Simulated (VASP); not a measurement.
# NbB2 (P6/mmm) in VASP: relaxation of shape and atoms at fixed volume with PBEsol

Aim: the relaxation of shape and atoms at fixed volume of NbB2 with PBEsol.

All numbers are computed with VASP 6.6.1; they aren't measurements. Logs are shortened: lines on timing, memory, paths and dates and some standing lists are left out, and cuts for length are marked.

## (1) The cell of the first run

It takes space group P6/mmm (No. 191, hexagonal). The conventional cell has a = 3.191 Å, b = 3.191 Å, c = 3.405 Å, α = 90.00°, β = 90.00°, γ = 120.00°. Nb (site symmetry 6/mmm) has 12 B at 2.51 Å and 6 Nb at 3.19 Å within 3.3 Å. B (site symmetry -6m2) has 3 B at 1.84 Å within 2.4 Å.

## (2) Relaxation of shape and atoms at fixed volume, PBEsol (volume scaled by 1.10)

Contents of INCAR:

```
SYSTEM = NbB2
PREC = Accurate
ENCUT = 600
EDIFF = 1E-6
ISMEAR = 0
SIGMA = 0.1
LREAL = .False.
LASPH = .True.
NELM = 80
ALGO = Normal
ISIF = 4
LWAVE = .False.
LCHARG = .False.
GGA = PS
IBRION = 2
NSW = 50
EDIFFG = -0.01
```

Contents of KPOINTS:

```
regular mesh
0
Gamma
  18 18 12
  0 0 0
```

Contents of POSCAR:

```
NbB2
1.0
    3.1907071027      0.0000000000      0.0000000000
   -1.5953535514      2.7632334070      0.0000000000
    0.0000000000      0.0000000000      3.4051662321
Nb B
1 2
Direct
    0.0000000000      0.0000000000      0.0000000000
    0.3333333333      0.6666666667      0.5000000000
    0.6666666667      0.3333333333      0.5000000000
```

Potentials or basis: VASP PAW PBE potentials, release 64 (Nb_sv, B).

The run is started by

```
cat potpaw_PBE.64/Nb_sv/POTCAR potpaw_PBE.64/B/POTCAR > POTCAR
mpirun -np 1 vasp_std > vasp.out
```

OUTCAR:

```text
SYSTEM = NbB2
   PREC = Accurate
   ENCUT = 600
   EDIFF = 1E-6
   ISMEAR = 0
   LREAL = .False.
   LASPH = .True.
   NELM = 80
   ISIF = 4
   GGA = PS
   IBRION = 2
   NSW = 50
   EDIFFG = -0.01

 ion  position               nearest neighbor table
   1  0.000  0.000  0.000-   2 2.51   3 2.51   2 2.51   3 2.51   3 2.51   3 2.51   2 2.51   2 2.51
                             3 2.51   3 2.51   2 2.51   2 2.51
   2  0.333  0.667  0.500-   3 1.84   3 1.84   3 1.84   1 2.51   1 2.51   1 2.51   1 2.51   1 2.51
                             1 2.51
   3  0.667  0.333  0.500-   2 1.84   2 1.84   2 1.84   1 2.51   1 2.51   1 2.51   1 2.51   1 2.51
                             1 2.51

  LATTYP: Found a hexagonal cell.
 ALAT       =     3.1907071027
 C/A-ratio  =     1.0672136685

  Lattice vectors:

 A1 = (   3.1907071027,   0.0000000000,   0.0000000000)
 A2 = (  -1.5953535514,   2.7632334070,   0.0000000000)
 A3 = (   0.0000000000,   0.0000000000,   3.4051662321)

Analysis of symmetry for initial positions (statically):
=====================================================================
 Subroutine PRICEL returns:
 Original cell was already a primitive cell.

 Routine SETGRP: Setting up the symmetry group for a
 hexagonal supercell.

 Subroutine GETGRP returns: Found 24 space group operations
 (whereof 24 operations were pure point group operations)
 out of a pool of 24 trial point group operations.

The static configuration has the point symmetry D_6h.

Analysis of symmetry for dynamics (positions and initial velocities):
=====================================================================
 Subroutine PRICEL returns:
 Original cell was already a primitive cell.

 Routine SETGRP: Setting up the symmetry group for a
 hexagonal supercell.

 Subroutine GETGRP returns: Found 24 space group operations
 (whereof 24 operations were pure point group operations)
 out of a pool of 24 trial point group operations.

The dynamic configuration has the point symmetry D_6h.

 Subroutine INISYM returns: Found 24 space group operations
 (whereof 24 operations are pure point group operations),
 and found     1 'primitive' translations

----------------------------------------------------------------------------------------

                                     Primitive cell

  volume of cell :      30.0222

  direct lattice vectors                    reciprocal lattice vectors
     3.190707103  0.000000000  0.000000000     0.313410153  0.180947436  0.000000000
    -1.595353551  2.763233407  0.000000000     0.000000000  0.361894872  0.000000000
     0.000000000  0.000000000  3.405166232     0.000000000  0.000000000  0.293671419

  length of vectors
     3.190707103  3.190707103  3.405166232     0.361894872  0.361894872  0.293671419

  position of ions in fractional coordinates (direct lattice)
     0.000000000  0.000000000  0.000000000
     0.333333333  0.666666667  0.500000000
     0.666666667  0.333333333  0.500000000

  ion indices of the primitive-cell ions
   primitive index   ion index
                 1           1
                 2           2
                 3           3

----------------------------------------------------------------------------------------

 KPOINTS: regular mesh

Automatic generation of k-mesh.
 Grid dimensions read from file:
 generate k-points for:   18   18   12

 Generating k-lattice:

  Cartesian coordinates                     Fractional coordinates (reciprocal lattice)
     0.017411675  0.010052635  0.000000000     0.055555556  0.000000000  0.000000000
     0.000000000  0.020105271  0.000000000     0.000000000  0.055555556  0.000000000
     0.000000000  0.000000000  0.024472618     0.000000000  0.000000000  0.083333333

  Length of vectors
     0.020105271  0.020105271  0.024472618

  Shift w.r.t. Gamma in fractional coordinates (k-lattice)
     0.000000000  0.000000000  0.000000000

 Subroutine IBZKPT returns following result:
 ===========================================

 Found    259 irreducible k-points:

 Following reciprocal coordinates:
            Coordinates               Weight
  0.000000  0.000000  0.000000      1.000000
  0.055556  0.000000  0.000000      6.000000
  0.111111  0.000000  0.000000      6.000000
  0.166667  0.000000  0.000000      6.000000
  0.222222 -0.000000  0.000000      6.000000
  0.277778  0.000000  0.000000      6.000000
[... 16 lines left out ...]
  0.333333  0.111111  0.000000     12.000000
  0.388889  0.111111  0.000000     12.000000
 [... further k-points ...]
   k-points           NKPTS =    259   k-points in BZ     NKDIM =    259   number of bands    NBANDS=     13
   number of dos      NEDOS =    301   number of ions     NIONS =      3
   total plane-waves  NPLWV =  21952
   dimension x,y,z NGX =    28 NGY =   28 NGZ =   28
   dimension x,y,z NGXF=    56 NGYF=   56 NGZF=   56
   ions per type =               1   2
   NGX,Y,Z   is equivalent  to a cutoff of  14.59, 14.59, 13.67 a.u.
   NGXF,Y,Z  is equivalent  to a cutoff of  29.18, 29.18, 27.34 a.u.
 SYSTEM =  NbB2
   PREC   = accura    normal or accurate (medium, high low for compatibility)
   ISTART =      0    job   : 0-new  1-cont  2-samecut
   ICHARG =      2    charge: 1-file 2-atom 10-const
   ISPIN  =      1    spin polarized calculation?
   LNONCOLLINEAR =      F non collinear calculations
   LSORBIT =      F    spin-orbit coupling
   LASPH  =      T    aspherical Exc in radial PAW
   ENCUT  =  600.0 eV  44.10 Ry    6.64 a.u.   6.37  6.37  6.80*2*pi/ulx,y,z
   NELM   =     80;   NELMIN=  2; NELMDL= -5     # of ELM steps
   EDIFF  = 0.1E-05   stopping-criterion for ELM
   LREAL  =      F    real-space projection
   EDIFFG = -.1E-01   stopping-criterion for IOM
   NSW    =     50    number of steps for IOM
   IBRION =      2    ionic relax: 0-MD 1-quasi-New 2-CG
   NFREE  =      1    steps in history (QN), initial steepest desc. (CG)
   ISIF   =      4    stress and relaxation
   ISYM   =      2    0-nonsym 1-usesym 2-fastsym
   POTIM  = 0.5000    time-step for ionic-motion
   TEBEG  =    0.0;   TEEND  =   0.0 temperature during run
   PSTRESS=    0.0 pullay stress
   NELECT =      19.0000    total number of electrons
   NUPDOWN=      -1.0000    fix difference up-down
   EMIN   =  10.00;   EMAX   =-10.00  energy-range for DOS
   EFERMI =   0.00;   METHOD = LEGACY
   ISMEAR =     0;   SIGMA  =   0.10  broadening in eV -4-tet -1-fermi 0-gaus
   EFERMI_NEDOS =   21; number of points for ismear=-14 and -15
   IALGO  =     38    algorithm
   IMIX   =      4    mixing-type and parameters
     AMIX     =   0.40;   BMIX     =  1.00
     AMIX_MAG =   1.60;   BMIX_MAG =  1.00
  volume/ion in A,a.u.               =      10.01        67.53
  Fermi-wavevector in a.u.,A,eV,Ry     =   1.405546  2.656097 26.879123  1.975560
  Thomas-Fermi vector in A             =   2.527996
   LORBIT       =      0    0 simple, 1 ext, 2 COOP (PROOUT), +10 PAW based schemes
   GGA     = PS    functional components
   LHFCALC =     F    Hartree Fock is set to
   AEXX    =    0.0000 exact exchange contribution
   IVDW    =     0    specifies the selected vdW correction
   LEPSILON=     F    determine dielectric tensor
   LRPA    =     F    only Hartree local field effects (RPA)
 conjugate gradient relaxation of ions
 non-spin polarized calculation
 Gauss-broadening in eV      SIGMA  =   0.10
  energy-cutoff  :      600.00
  volume of cell :       30.02
 maximum number of plane-waves:      1018
 NGX is ok and might be reduce to    28
   NGX = 13   NGY = 13   NGZ = 13

--------------------------------------- Ionic step        1  -------------------------------------------

 number of electron      18.9999999 magnetization

 Free energy of the ion-electron system (eV)
  ---------------------------------------------------
  ext. energy  EPLUGINS =         0.00000000
  ---------------------------------------------------
  free energy    TOTEN  =       -27.18994745 eV

  energy without entropy =      -27.18430098  energy(sigma->0) =      -27.18712422

------------------------ aborting loop because EDIFF is reached ----------------------------------------

  FORCE on cell =-STRESS in cart. coord.  units (eV):
  Direction    XX          YY          ZZ          XY          YZ          ZX
  --------------------------------------------------------------------------------------
  -------------------------------------------------------------------------------------
  Total       -4.5213825     -4.5213825     -4.3620262      0.0000000      0.0000000      0.0000000
  in kB     -241.2898235   -241.2898235   -232.7855547      0.0000000      0.0000000      0.0000000
  external PRESSURE =    -238.4550672 kB  Pullay stress =       0.0000000 kB
[... 59 lines left out ...]
  energy  without entropy=      -27.1844351235  energy(sigma->0) =      -27.18728119

--------------------------------------- Ionic step        3  -------------------------------------------

 number of electron      18.9999999 magnetization

 Free energy of the ion-electron system (eV)
  ---------------------------------------------------
  ext. energy  EPLUGINS =         0.00000000
  ---------------------------------------------------
  free energy    TOTEN  =       -27.19014352 eV

  energy without entropy =      -27.18443135  energy(sigma->0) =      -27.18728744

 E-fermi :  11.3587     XC(G=0): -12.7732

 val. band max:       11.3517149595   @ k =   0.2222   0.1667   0.0000
 cond. band min:      11.3599466875   @ k =   0.0556   0.0556   0.3333
 fundamental gap:      0.0082317280
 Fermi energy:        11.3587207478

 k-point     1 :       0.0000    0.0000    0.0000
  band No.  band energies     occupation
      1     -44.4092      2.00000
      2     -20.5853      2.00000
      3     -20.2127      2.00000
      4     -20.2127      2.00000
      5      -2.3841      2.00000
      6       7.3831      2.00000
      7       7.3831      2.00000
      8       7.4228      2.00000
      9       8.2983      2.00000
     10      12.4154      0.00000
     11      12.4154      0.00000
     12      14.1703      0.00000
     13      14.1703      0.00000
[... 353 lines left out ...]
 k-point    24 :       0.3889    0.1111    0.0000
  band No.  band energies     occupation
      1     -44.3471      2.00000
      2     -20.7378      2.00000
      3     -20.4913      2.00000
      4     -20.3815      2.00000
      5       0.9645      2.00000
      6       2.4454      2.00000
      7       5.9511      2.00000
      8       6.7238      2.00000
      9       8.6663      2.00000
     10      10.4304      2.00000
     11      12.7323      0.00000
     12      13.9920      0.00000
     13      14.5546      0.00000

 [... further k-points ...]
[... 5 lines left out ...]
  --------------------------------------------------------------------------------------
  -------------------------------------------------------------------------------------
  Total       -4.4608491     -4.4608491     -4.4653803      0.0000000     -0.0000000     -0.0000000
  in kB     -238.0593757   -238.0593757   -238.3011870      0.0000000     -0.0000000     -0.0000000
  external PRESSURE =    -238.1399795 kB  Pullay stress =       0.0000000 kB
[... 18 lines left out ...]
  FREE ENERGIE OF THE ION-ELECTRON SYSTEM (eV)
  ---------------------------------------------------
  free  energy   TOTEN  =       -27.1901435215 eV

  energy  without entropy=      -27.1844313505  energy(sigma->0) =      -27.18728744

 reached required accuracy - stopping structural energy minimisation
```

Run time: 2 min. Hardware: 1 thread of Intel Xeon 6975P-C (Granite Rapids), shared host; peak memory 0.26 GiB.

What came out:

```yaml
Free_energy: -27.1901 eV
Energy_gained_by_relaxing: 0.1 meV/atom
Ionic_steps: 3
Pressure_after_relaxing: -23.8 GPa
```

Step by step:
```tsv
step	energy change (eV)	largest force (eV/Å)	pressure (GPa)	volume (Å³)
1	0.0000	0.0000	-23.85	30.02
2	-0.0002	0.0000	-23.85	30.02
3	-0.0002	0.0000	-23.81	30.02
```

Final structure:
```xyz
3
Lattice="3.1868 0.0000 0.0000 -1.5934 2.7598 0.0000 0.0000 0.0000 3.4136" Properties=species:S:1:pos:R:3 pbc="T T T"
Nb    0.0000    0.0000    0.0000
B     0.0000    1.8399    1.7068
B     1.5934    0.9199    1.7068
```

Levels at points of the mesh, in eV from the Fermi level:
```
           k point  band 5  band 6  band 7  band 8  band 9  band 10  band 11  band 12  band 13
(0.00, 0.00, 0.00)  -13.74   -3.98   -3.98   -3.94   -3.06     1.06     1.06     2.81     2.81
(0.50, 0.00, 0.00)  -10.01   -9.59   -4.81   -4.08   -4.01     0.24     1.67     2.26     2.78
(0.00, 0.00, 0.50)  -11.71   -8.19   -1.80   -1.80   -1.62    -1.62    -1.07    -1.07     0.49
(0.50, 0.00, 0.50)  -10.78   -7.93   -5.80   -5.37   -3.41     1.82     2.58     3.21     4.42
```

Caveat: the cell differs from its parent crystal (volume scaled by 1.10); the PAW data sets were made with another functional, which shifts forces and pressure a little.
